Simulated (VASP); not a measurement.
# Gap, carriers and strain in CaS, part 4 of 8

Wanted: where the band edges of CaS lie, how heavy the carriers are and how strain moves the gap. The start is a cell from a database of measured crystal structures.

VASP 6.6.1, plane waves and PAW; the level of theory is named at each step.

So far, least gap on mesh and path (eV): step 3 (bands on a dense mesh, PBE) 2.35; step 5 (bands with spin-orbit coupling, PBE, spin-orbit coupling) 2.31.

The database entry behind the starting cell differs from later determinations by our own check (0.1 to 0.3 % short, probably kX units), so it need not match the best structure at ambient conditions.

## Step 7: Dielectric tensor, Born charges and zone-centre modes

This step: PBE; plane waves and PAW (Ca_sv, S) (VASP 6.6.1).

Perturbation theory gives the screening, the Born charges and the zone-centre modes; it wants a tight threshold.

The input, INCAR:

```
SYSTEM = CaS
PREC = Accurate
ENCUT = 400
EDIFF = 1E-08
NELM = 100
ISMEAR = 0
SIGMA = 0.02
LREAL = .FALSE.
ALGO = Normal
GGA = PE
NBANDS = 14
LORBIT = 11
LWAVE = .FALSE.
LCHARG = .FALSE.
KPAR = 4
IBRION = 8
LEPSILON = .TRUE.
```

The input, POSCAR:

```
CaS
1.0
    0.0000000000      2.8430000000      2.8430000000
    2.8430000000      0.0000000000      2.8430000000
    2.8430000000      2.8430000000      0.0000000000
Ca S
1 1
Direct
    0.0000000000      0.0000000000      0.0000000000
    0.5000000000      0.5000000000      0.5000000000
```

The input, KPOINTS:

```
Automatic mesh
0
Gamma
12 12 12
0 0 0
```

PAW data sets: Ca_sv and S (PBE family, release 64).

Command:

```
mpirun -np 4 vasp_std
```

Log:

```text
[... set-up lines as in an earlier step ...]
 entering main loop
       N       E                     dE             d eps       ncg     rms          rms(c)
DAV:   1     0.967604279044E+02    0.96760E+02   -0.66373E+03  2016   0.879E+02
DAV:   2    -0.640500763911E+01   -0.10317E+03   -0.98085E+02  2466   0.239E+02
DAV:   3    -0.104126468410E+02   -0.40076E+01   -0.39782E+01  2694   0.464E+01
DAV:   4    -0.106163325315E+02   -0.20369E+00   -0.20359E+00  2986   0.923E+00
DAV:   5    -0.106180409373E+02   -0.17084E-02   -0.17083E-02  2694   0.940E-01    0.506E+00
DAV:   6    -0.103632425339E+02    0.25480E+00   -0.47549E-01  2388   0.345E+00    0.341E+00
DAV:   7    -0.103557993220E+02    0.74432E-02   -0.11676E-01  2774   0.210E+00    0.179E+00
DAV:   8    -0.103622828672E+02   -0.64835E-02   -0.19054E-02  2148   0.119E+00    0.231E-01
DAV:   9    -0.103620192227E+02    0.26364E-03   -0.11567E-03  2532   0.316E-01    0.834E-02
DAV:  10    -0.103622641740E+02   -0.24495E-03   -0.33302E-04  2694   0.134E-01    0.269E-02
DAV:  11    -0.103623040850E+02   -0.39911E-04   -0.82782E-05  2214   0.801E-02    0.210E-02
DAV:  12    -0.103623035273E+02    0.55767E-06   -0.42069E-06  2764   0.142E-02    0.748E-03
DAV:  13    -0.103623033347E+02    0.19266E-06   -0.76511E-07  2400   0.602E-03    0.168E-03
DAV:  14    -0.103623032429E+02    0.91754E-07   -0.20675E-08  2450   0.126E-03    0.129E-03
DAV:  15    -0.103623032887E+02   -0.45758E-07   -0.65807E-09  1212   0.649E-04    0.881E-05
DAV:  16    -0.103623032952E+02   -0.65245E-08   -0.10961E-09  1104   0.251E-04
   1 F= -.10362303E+02 E0= -.10362303E+02  d E =-.622016E-11
 Linear response reoptimize wavefunctions to high precision
DAV:   1    -0.103623032933E+02    0.19163E-08   -0.17131E-10  1404   0.101E-04
DAV:   2    -0.103623032933E+02   -0.27057E-10   -0.57346E-11  1104   0.437E-05
 Linear response G [H, r] |phi>, progress :
  Direction:   1
       N       E                     dE             d eps       ncg     rms
RMM:   1    -0.573809930889E+02   -0.57381E+02    0.57908E+02  3636   0.158E+02
RMM:   2    -0.576633135840E+02   -0.28232E+00   -0.13094E+01  3696   0.268E+01
RMM:   3    -0.585142416809E+02   -0.85093E+00   -0.34575E+00  4511   0.910E+00
RMM:   4    -0.586356030866E+02   -0.12136E+00   -0.11091E+00  4914   0.345E+00
RMM:   5    -0.586686238366E+02   -0.33021E-01   -0.19179E-01  4820   0.139E+00
RMM:   6    -0.586740304155E+02   -0.54066E-02   -0.39809E-02  4984   0.605E-01
RMM:   7    -0.586751633262E+02   -0.11329E-02   -0.68919E-03  5020   0.260E-01
RMM:   8    -0.586751540151E+02    0.93111E-05    0.42821E-03  5064   0.122E-01
RMM:   9    -0.586754139278E+02   -0.25991E-03    0.61278E-03  5004   0.549E-02
RMM:  10    -0.586754234781E+02   -0.95503E-05    0.12334E-03  4980   0.269E-02
RMM:  11    -0.586754003120E+02    0.23166E-04    0.19360E-04  4880   0.132E-02
RMM:  12    -0.586754016262E+02   -0.13142E-05    0.30075E-04  4764   0.690E-03
RMM:  13    -0.586754011167E+02    0.50954E-06    0.35446E-05  4560   0.355E-03
RMM:  14    -0.586754032090E+02   -0.20923E-05    0.34150E-05  4345   0.205E-03
RMM:  15    -0.586754067485E+02   -0.35395E-05   -0.26321E-05  4004   0.129E-03
RMM:  16    -0.586754010889E+02    0.56595E-05    0.32421E-05  3626   0.888E-04
RMM:  17    -0.586754009957E+02    0.93212E-07    0.69231E-06  3286   0.662E-04
RMM:  18    -0.586754004874E+02    0.50830E-06    0.11085E-05  3052   0.548E-04
RMM:  19    -0.586754020445E+02   -0.15571E-05   -0.68009E-05  2837   0.492E-04
RMM:  20    -0.586754009775E+02    0.10670E-05    0.37397E-05  2673   0.458E-04
RMM:  21    -0.586754011154E+02   -0.13796E-06   -0.45416E-06  2571   0.440E-04
RMM:  22    -0.586754004829E+02    0.63257E-06    0.13573E-05  2468   0.431E-04
RMM:  23    -0.586754019161E+02   -0.14332E-05   -0.45865E-05  2361   0.424E-04
 Linear response G [H, r] |phi>, progress :
  Direction:   2
       N       E                     dE             d eps       ncg     rms
RMM:   1    -0.552892356376E+02   -0.55289E+02    0.55909E+02  3662   0.152E+02
RMM:   2    -0.529598631120E+02    0.23294E+01   -0.13538E+01  3694   0.266E+01
RMM:   3    -0.534409316818E+02   -0.48107E+00   -0.21202E+00  4488   0.832E+00
RMM:   4    -0.535153772937E+02   -0.74446E-01   -0.55425E-01  4917   0.285E+00
RMM:   5    -0.535346990784E+02   -0.19322E-01   -0.10370E-01  4908   0.111E+00
RMM:   6    -0.535376571994E+02   -0.29581E-02   -0.19897E-02  5042   0.468E-01
RMM:   7    -0.535382265696E+02   -0.56937E-03   -0.32996E-03  5094   0.206E-01
RMM:   8    -0.535383525061E+02   -0.12594E-03    0.14127E-03  5100   0.961E-02
RMM:   9    -0.535383808688E+02   -0.28363E-04    0.23640E-03  5105   0.452E-02
RMM:  10    -0.535383893732E+02   -0.85044E-05   -0.21467E-04  5076   0.218E-02
RMM:  11    -0.535383909390E+02   -0.15658E-05    0.46417E-04  4987   0.108E-02
RMM:  12    -0.535383916992E+02   -0.76023E-06    0.11194E-05  4836   0.552E-03
RMM:  13    -0.535383918110E+02   -0.11180E-06    0.15642E-04  4663   0.301E-03
RMM:  14    -0.535383919170E+02   -0.10593E-06   -0.38922E-05  4484   0.167E-03
RMM:  15    -0.535383919242E+02   -0.72394E-08    0.43306E-05  4174   0.104E-03
RMM:  16    -0.535383920035E+02   -0.79347E-07   -0.20944E-05  3794   0.686E-04
RMM:  17    -0.535383919249E+02    0.78602E-07    0.13357E-05  3487   0.515E-04
RMM:  18    -0.535383920777E+02   -0.15276E-06   -0.14612E-05  3198   0.424E-04
RMM:  19    -0.535383919785E+02    0.99234E-07    0.12482E-07  2935   0.387E-04
RMM:  20    -0.535383921136E+02   -0.13514E-06   -0.12054E-05  2714   0.364E-04
RMM:  21    -0.535383920191E+02    0.94475E-07   -0.18105E-06  2595   0.356E-04
RMM:  22    -0.535383920499E+02   -0.30827E-07   -0.11652E-05  2493   0.349E-04
RMM:  23    -0.535383920174E+02    0.32557E-07   -0.35898E-06  2393   0.347E-04
 Linear response G [H, r] |phi>, progress :
  Direction:   3
       N       E                     dE             d eps       ncg     rms
RMM:   1    -0.532491464569E+02   -0.53249E+02    0.62781E+02  3524   0.157E+02
RMM:   2    -0.513697631488E+02    0.18794E+01   -0.15542E+01  3541   0.256E+01
RMM:   3    -0.519908404127E+02   -0.62108E+00   -0.39870E+00  4356   0.899E+00
RMM:   4    -0.521305137842E+02   -0.13967E+00   -0.14099E+00  4614   0.344E+00
RMM:   5    -0.521754301585E+02   -0.44916E-01   -0.23552E-01  4578   0.144E+00
RMM:   6    -0.521822840159E+02   -0.68539E-02   -0.41344E-02  4674   0.633E-01
RMM:   7    -0.521835798362E+02   -0.12958E-02   -0.15944E-02  4775   0.288E-01
RMM:   8    -0.521838925931E+02   -0.31276E-03   -0.19289E-03  4685   0.135E-01
RMM:   9    -0.521839549243E+02   -0.62331E-04    0.13384E-03  4550   0.594E-02
[...]
RMM:   9    -0.568814643056E+00   -0.53016E-04   -0.14133E-04 11030   0.154E-02    0.381E-03
RMM:  10    -0.568846504160E+00   -0.31861E-04   -0.60561E-05 11074   0.719E-03    0.160E-03
RMM:  11    -0.568839501800E+00    0.70024E-05   -0.35230E-05 10819   0.373E-03    0.447E-04
RMM:  12    -0.568841679284E+00   -0.21775E-05   -0.14769E-05 10953   0.179E-03    0.366E-04
RMM:  13    -0.568838137895E+00    0.35414E-05   -0.70413E-06 10821   0.807E-04    0.107E-04
RMM:  14    -0.568838638621E+00   -0.50073E-06   -0.35658E-06 11146   0.370E-04    0.136E-05
RMM:  15    -0.568838925827E+00   -0.28721E-06   -0.14788E-06 10094   0.170E-04    0.187E-05
RMM:  16    -0.568838776940E+00    0.14889E-06   -0.65501E-07  7904   0.848E-05    0.154E-05
RMM:  17    -0.568838895524E+00   -0.11858E-06   -0.29715E-07  6202   0.563E-05    0.221E-06
 change of polarisation eV/A/(eV/A) component  2 :     0.143     1.021     0.010
 dielectric tensor                  component  2 :     0.564     5.021     0.041
 Linear response to external field, progress :
  Direction:   3
       N       E                     dE             d eps       ncg     rms          rms(c)
RMM:   1    -0.540113684870E+00   -0.54011E+00   -0.19362E+00 10320   0.493E+00
RMM:   2    -0.565062735479E+00   -0.24949E-01   -0.83396E-02  8815   0.116E+00    0.152E+00
RMM:   3    -0.523093342891E+00    0.41969E-01   -0.10437E-01  9045   0.151E+00    0.761E-01
RMM:   4    -0.543879609288E+00   -0.20786E-01   -0.53511E-02  9782   0.113E+00    0.252E-01
RMM:   5    -0.566401707694E+00   -0.22522E-01   -0.53614E-03  9767   0.452E-01    0.738E-02
RMM:   6    -0.566915797419E+00   -0.51409E-03   -0.15153E-03 10560   0.179E-01    0.354E-02
RMM:   7    -0.568592587218E+00   -0.16768E-02   -0.28203E-04 10240   0.850E-02    0.804E-03
RMM:   8    -0.568762238334E+00   -0.16965E-03   -0.13527E-04 11042   0.370E-02    0.746E-03
RMM:   9    -0.568814758738E+00   -0.52520E-04   -0.95295E-05 11032   0.155E-02    0.378E-03
RMM:  10    -0.568846814967E+00   -0.32056E-04   -0.48667E-05 11065   0.725E-03    0.168E-03
RMM:  11    -0.568839451848E+00    0.73631E-05   -0.29431E-05 10801   0.381E-03    0.457E-04
RMM:  12    -0.568841089462E+00   -0.16376E-05   -0.12358E-05 10982   0.180E-03    0.318E-04
RMM:  13    -0.568838143746E+00    0.29457E-05   -0.59295E-06 10903   0.797E-04    0.105E-04
RMM:  14    -0.568838724944E+00   -0.58120E-06   -0.27579E-06 11080   0.366E-04    0.118E-05
RMM:  15    -0.568838862881E+00   -0.13794E-06   -0.13248E-06 10147   0.170E-04    0.110E-05
RMM:  16    -0.568838778267E+00    0.84613E-07   -0.53253E-07  7760   0.837E-05    0.148E-05
RMM:  17    -0.568838899463E+00   -0.12120E-06   -0.31317E-07  6186   0.565E-05    0.188E-06
 change of polarisation eV/A/(eV/A) component  3 :     0.028     0.118     1.021
 dielectric tensor                  component  3 :     0.110     0.466     5.021
 Linear response DOF=           2
 Linear response progress:
  Degree of freedom:   1/  2
       N       E                     dE             d eps       ncg     rms          rms(c)
RMM:   1    -0.458613099718E+00   -0.45861E+00    0.94407E-01  5175   0.117E+01
RMM:   2    -0.409155236074E+00    0.49458E-01   -0.83434E-02  7297   0.256E+00    0.203E-01
RMM:   3    -0.409927896841E+00   -0.77266E-03   -0.18387E-02  9379   0.748E-01    0.142E-01
RMM:   4    -0.410508645053E+00   -0.58075E-03   -0.32669E-03 10416   0.296E-01    0.737E-02
RMM:   5    -0.410682088969E+00   -0.17344E-03   -0.46758E-04 10043   0.117E-01    0.711E-03
RMM:   6    -0.410736868453E+00   -0.54779E-04   -0.15572E-04 11077   0.556E-02    0.102E-02
RMM:   7    -0.410743540569E+00   -0.66721E-05   -0.35938E-05 10671   0.265E-02    0.247E-03
RMM:   8    -0.410730420046E+00    0.13121E-04   -0.23939E-05 11171   0.143E-02    0.725E-04
RMM:   9    -0.410730385492E+00    0.34554E-07   -0.10432E-05 11519   0.808E-03    0.126E-03
RMM:  10    -0.410730110638E+00    0.27485E-06   -0.77191E-06 11108   0.532E-03    0.302E-04
RMM:  11    -0.410730010140E+00    0.10050E-06   -0.62801E-06 11607   0.367E-03    0.175E-04
RMM:  12    -0.410730257290E+00   -0.24715E-06   -0.57810E-06 11627   0.280E-03    0.637E-05
RMM:  13    -0.410730414264E+00   -0.15697E-06   -0.31497E-06 12054   0.223E-03    0.568E-05
RMM:  14    -0.410730223919E+00    0.19035E-06   -0.13345E-06 10563   0.190E-03    0.105E-04
RMM:  15    -0.410730591414E+00   -0.36750E-06   -0.30313E-06 11494   0.160E-03    0.114E-04
RMM:  16    -0.410730437841E+00    0.15357E-06   -0.42853E-08 10641   0.138E-03    0.136E-04
RMM:  17    -0.410731131166E+00   -0.69332E-06   -0.58964E-07  8754   0.127E-03    0.679E-05
RMM:  18    -0.410731635618E+00   -0.50445E-06   -0.14905E-06  9812   0.110E-03    0.457E-05
RMM:  19    -0.410731743694E+00   -0.10808E-06   -0.16333E-06 10789   0.923E-04    0.494E-05
RMM:  20    -0.410731850890E+00   -0.10720E-06   -0.61488E-07 10731   0.807E-04    0.495E-05
RMM:  21    -0.410732087491E+00   -0.23660E-06   -0.19169E-07  9961   0.731E-04    0.378E-05
RMM:  22    -0.410732285021E+00   -0.19753E-06   -0.86997E-07  9958   0.635E-04    0.357E-05
RMM:  23    -0.410732248489E+00    0.36532E-07    0.88263E-08 10524   0.549E-04    0.285E-05
RMM:  24    -0.410732374464E+00   -0.12597E-06   -0.77660E-07  9816   0.485E-04    0.262E-05
RMM:  25    -0.410732348190E+00    0.26274E-07    0.72389E-07  9909   0.433E-04    0.231E-05
RMM:  26    -0.410732572426E+00   -0.22424E-06   -0.78144E-07 10387   0.387E-04    0.180E-05
RMM:  27    -0.410732581002E+00   -0.85756E-08    0.32031E-07 10591   0.346E-04    0.128E-05
RMM:  28    -0.410732723885E+00   -0.14288E-06   -0.12815E-07 11106   0.314E-04    0.537E-06
RMM:  29    -0.410732736471E+00   -0.12585E-07    0.26227E-07 10183   0.270E-04    0.437E-06
RMM:  30    -0.410732811211E+00   -0.74740E-07   -0.11807E-07 10128   0.243E-04    0.388E-06
RMM:  31    -0.410732790726E+00    0.20485E-07    0.14343E-07  9064   0.213E-04    0.628E-06
RMM:  32    -0.410732803613E+00   -0.12887E-07   -0.26290E-08  7620   0.191E-04    0.899E-06
RMM:  33    -0.410732783193E+00    0.20421E-07    0.13507E-07  8837   0.173E-04    0.128E-05
RMM:  34    -0.410732792620E+00   -0.94268E-08    0.67248E-08  5840   0.153E-04    0.144E-05
 first order change of Fermi-energy   0.18396E-03
 force on displaced ion       1 direction 1 :  -3.261   0.000   0.000
 Born effective charge ion    1 direction 1 :   2.363   0.000   0.000
 Linear response progress:
  Degree of freedom:   2/  2
       N       E                     dE             d eps       ncg     rms          rms(c)
RMM:   1    -0.117146388049E+00   -0.11715E+00   -0.68112E-02 10684   0.165E+00
RMM:   2    -0.108012064101E+00    0.91343E-02   -0.92708E-03  8898   0.496E-01    0.116E-01
RMM:   3    -0.108699914811E+00   -0.68785E-03   -0.83138E-04  8603   0.154E-01    0.396E-02
RMM:   4    -0.109476385199E+00   -0.77647E-03   -0.23776E-04  8622   0.682E-02    0.191E-02
RMM:   5    -0.109578254891E+00   -0.10187E-03   -0.46323E-05  9752   0.259E-02    0.149E-02
RMM:   6    -0.109607277719E+00   -0.29023E-04   -0.72062E-06  8976   0.137E-02    0.387E-03
RMM:   7    -0.109629813882E+00   -0.22536E-04   -0.26821E-06  9822   0.558E-03    0.147E-03
RMM:   8    -0.109621882094E+00    0.79318E-05    0.79187E-06 10263   0.249E-03    0.500E-04
RMM:   9    -0.109625433961E+00   -0.35519E-05   -0.10499E-05 10527   0.103E-03    0.107E-04
RMM:  10    -0.109625158029E+00    0.27593E-06    0.14616E-05 10737   0.475E-04    0.564E-05
RMM:  11    -0.109624436542E+00    0.72149E-06    0.43543E-07 10684   0.205E-04    0.256E-05
RMM:  12    -0.109624399991E+00    0.36551E-07   -0.67403E-07 11121   0.851E-05    0.293E-05
RMM:  13    -0.109624393867E+00    0.61239E-08    0.28421E-07 11011   0.370E-05    0.658E-06
RMM:  14    -0.109624375757E+00    0.18111E-07   -0.75349E-08 10672   0.180E-05    0.551E-06
RMM:  15    -0.109624383710E+00   -0.79529E-08   -0.37830E-09 10502   0.903E-06    0.153E-06
 first order change of Fermi-energy   0.37339E-03
 force on displaced ion       2 direction 1 :  -3.264   0.000   0.000
 Born effective charge ion    2 direction 1 :  -2.364   0.000   0.000
 Born effective charges drift removed
 Linear response finished
```

It took 3 min on 4 MPI ranks of AMD EPYC 9R45, shared host; peak memory 1.2 GiB; 11 min of CPU time.

OUTCAR, selected parts (step 7):

```text
   k-points           NKPTS =     72   k-points in BZ     NKDIM =     72   number of bands    NBANDS=     14

   NELECT =      16.0000    total number of electrons

  Total        0.2773178      0.2773178      0.2773178     -0.0000000      0.0000000     -0.0000000
  in kB        9.6678024      9.6678024      9.6678024     -0.0000000      0.0000000     -0.0000000
  external PRESSURE =       9.6678024 kB  Pullay stress =       0.0000000 kB

 MACROSCOPIC STATIC DIELECTRIC TENSOR (including local field effects in DFT)
 ------------------------------------------------------
           5.020719     0.000000     0.000000
           0.000000     5.020719     0.000000
           0.000000    -0.000000     5.020719
 ------------------------------------------------------

 PIEZOELECTRIC TENSOR (including local field effects)  for field in x, y, z        (C/m^2)
          XX          YY          ZZ          XY          YZ          ZX
  --------------------------------------------------------------------------------
  x     0.00000     0.00000     0.00000     0.00000     0.00000     0.00000
  y     0.00000     0.00000     0.00000     0.00000     0.00000     0.00000
  z     0.00000     0.00000     0.00000     0.00000     0.00000     0.00000

 BORN EFFECTIVE CHARGES (including local field effects) (in |e|, cummulative output)
 ---------------------------------------------------------------------------------
 ion    1
    1     2.36342    -0.00000     0.00000
    2     0.00000     2.36342     0.00000
    3     0.00000     0.00000     2.36342
 ion    2
    1    -2.36342     0.00000    -0.00000
    2    -0.00000    -2.36342    -0.00000
    3     0.00000    -0.00000    -2.36342

 Eigenvectors and eigenvalues of the dynamical matrix
 ----------------------------------------------------

   1 f  =    6.690402 THz    42.037034 2PiTHz  223.167781 cm-1    27.669266 meV
             X         Y         Z           dx          dy          dz
      0.000000  0.000000  0.000000    -0.000918   -0.268191    0.610225
      2.843000  2.843000  2.843000     0.001026    0.299934   -0.682449

   2 f  =    6.690402 THz    42.037034 2PiTHz  223.167781 cm-1    27.669266 meV
             X         Y         Z           dx          dy          dz
      0.000000  0.000000  0.000000    -0.001716   -0.610222   -0.268193
      2.843000  2.843000  2.843000     0.001919    0.682447    0.299935

   3 f  =    6.690402 THz    42.037034 2PiTHz  223.167781 cm-1    27.669266 meV
             X         Y         Z           dx          dy          dz
      0.000000  0.000000  0.000000    -0.666557    0.001940   -0.000150
      2.843000  2.843000  2.843000     0.745449   -0.002170    0.000167

   4 f/i=    0.001150 THz     0.007223 2PiTHz    0.038343 cm-1     0.004754 meV
             X         Y         Z           dx          dy          dz
      0.000000  0.000000  0.000000     0.277428    0.687641    0.076696
      2.843000  2.843000  2.843000     0.248067    0.614867    0.068579

   5 f/i=    0.001150 THz     0.007223 2PiTHz    0.038343 cm-1     0.004754 meV
             X         Y         Z           dx          dy          dz
      0.000000  0.000000  0.000000    -0.690184    0.269208    0.082896
      2.843000  2.843000  2.843000    -0.617141    0.240717    0.074123

   6 f/i=    0.001150 THz     0.007223 2PiTHz    0.038343 cm-1     0.004754 meV
             X         Y         Z           dx          dy          dz
      0.000000  0.000000  0.000000    -0.048770    0.101860   -0.736848
      2.843000  2.843000  2.843000    -0.043608    0.091080   -0.658866

 MACROSCOPIC STATIC DIELECTRIC TENSOR IONIC CONTRIBUTION
 ------------------------------------------------------
           6.741378    -0.000000    -0.000000
          -0.000000     6.741378     0.000000
          -0.000000     0.000000     6.741378
 ------------------------------------------------------

 ELASTIC MODULI CONTR FROM IONIC RELAXATION (kBar)
 Direction    XX          YY          ZZ          XY          YZ          ZX
 --------------------------------------------------------------------------------
 XX           0.0000      0.0000      0.0000      0.0000      0.0000      0.0000
 YY           0.0000      0.0000      0.0000      0.0000      0.0000      0.0000
 ZZ           0.0000      0.0000      0.0000      0.0000      0.0000      0.0000
 XY           0.0000      0.0000      0.0000      0.0000      0.0000      0.0000
 YZ           0.0000      0.0000      0.0000      0.0000      0.0000      0.0000
 ZX           0.0000      0.0000      0.0000      0.0000      0.0000      0.0000
 --------------------------------------------------------------------------------

 PIEZOELECTRIC TENSOR IONIC CONTR  for field in x, y, z        (C/m^2)
          XX          YY          ZZ          XY          YZ          ZX
  --------------------------------------------------------------------------------
  x     0.00000     0.00000     0.00000     0.00000     0.00000     0.00000
  y     0.00000     0.00000     0.00000     0.00000     0.00000     0.00000
  z     0.00000     0.00000     0.00000     0.00000     0.00000     0.00000

[... 8 parts as in an earlier step ...]

[... 3 further parts left out ...]
```

Energies printed during the response cycles are not total energies of the cell.

Numbers from this step:

```
bands                     : 14
irreducible k-points      : 72
pressure of the cell      : 0.9668 GPa
largest force of the cell : 0 eV/Å
Fermi energy              : 2.840 eV
gap on the k-mesh         : 2.345 eV
```

Electronic dielectric tensor with local fields:

```
5.02 0.00 0.00
0.00 5.02 0.00
0.00 0.00 5.02
```

Ionic part of the static dielectric tensor:

```
6.74 0.00 0.00
0.00 6.74 0.00
0.00 0.00 6.74
```

Born effective charge (e), principal values of the symmetric part by kind of site:

```
atom  atoms with these values    low  middle   high   mean
 Ca1                        1   2.36    2.36   2.36   2.36
  S2                        1  -2.36   -2.36  -2.36  -2.36
```

In full for Ca1:

```
2.36 0.00 0.00
0.00 2.36 0.00
0.00 0.00 2.36
```

Infrared lines, with heights relative to the strongest:

```
position (cm⁻¹)  lines merged  squared mode dipole, relative
            223             3                            100
```

(Continued in part 5 of 8.)

[Lines on the potential files, build, host, timing and source positions are cut from VASP's logs without a mark.]

[Logs are printed without paths, hosts, clocks, repeated set-up lines and the standing remarks that a program may print on its own settings, such as how far it seeks lower states.]

[Hosts, paths, dates, database ids (printed as entryN), source tags and the programs' standing remarks are cut or masked in the printed files.]

[In band tables of VASP the shares of atoms and orbitals are scaled to a sum of 1 inside the atoms' spheres.]
